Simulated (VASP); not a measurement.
Set up this calculation in VASP 6.6.1, as the native input.

- Task: single point
- Functional: PBE
- Potentials or basis: VASP PAW PBE potentials, release 64 (Zr_sv, Ir)
- Cutoff: 520 eV
- k mesh: 2 × 2 × 2
- Occupations: fermi-dirac, width 0.1 eV
- Spin: no spin polarisation
- Dipole correction: no
- Further INCAR settings: LREAL = Auto; ALGO = Fast; EDIFF = 1e-07; NBANDS = 91

The structure of Zr7Ir8 (a cell with a defect) lies in POSCAR:

```
Zr7Ir8
1.0
    6.6917140000      0.0000000000      0.0000000000
    0.0000000000      6.6917140000      0.0000000000
    0.0000000000      0.0000000000      6.6917140000
Zr Ir
7 8
Direct
    0.2461994042      0.2466273962      0.2521481044
    0.2291777563      0.2488504440      0.7525299198
    0.2487246167      0.7498736497      0.7500555164
    0.7510803660      0.2515383951      0.2501010952
    0.7646854005      0.2493941014      0.7502258764
    0.3870731774      0.7480585691      0.2512286090
    0.7473314012      0.7487447909      0.7497566393
   -0.0013824560     -0.0190389189     -0.0229317930
    0.0182474923     -0.0855547622      0.3754239945
    0.0235449393      0.5815208181      0.1230991044
    0.0009750865      0.5160618042      0.5232193127
    0.5008604671      0.0556107150     -0.0004813416
    0.4984727381      0.0058995349      0.5482632701
    0.4972211903      0.4926089190     -0.0473200140
    0.4983516929      0.4422636712      0.5035106103
```

One way to write it, as run:

INCAR

```
SYSTEM = Zr7Ir8
PREC = Accurate ; ENCUT = 520
EDIFF = 1E-7 ; ISMEAR = -1
SIGMA = 0.1 ; LREAL = Auto
LASPH = .True. ; NELM = 100
ALGO = Fast ; ISIF = 2
LWAVE = .False. ; LCHARG = .True.
GGA = PE ; LELF = .True.
LVHAR = .True. ; NBANDS = 91
```

KPOINTS

```
regular mesh
0
Gamma
  2 2 2
  0 0 0
```

Potentials or basis: VASP PAW PBE potentials, release 64 (Zr_sv, Ir).

Launch:

```bash
$ cat potpaw_PBE.64/Zr_sv/POTCAR potpaw_PBE.64/Ir/POTCAR > POTCAR
$ mpirun -np 1 vasp_std > vasp.out
```

Results of the run:

* Pressure: -6.4 GPa
* Largest force: 0.147 eV/Å
* Band gap on the k mesh: none (metal or under the smearing width)

Caveat: the k mesh is coarse (spacing up to 0.47 Å⁻¹), so the values aren't converged.

Run time: 20 min on 1 thread of Intel(R) Xeon(R) 6975P-C (Granite Rapids) (shared host), peak memory 0.46 GiB.
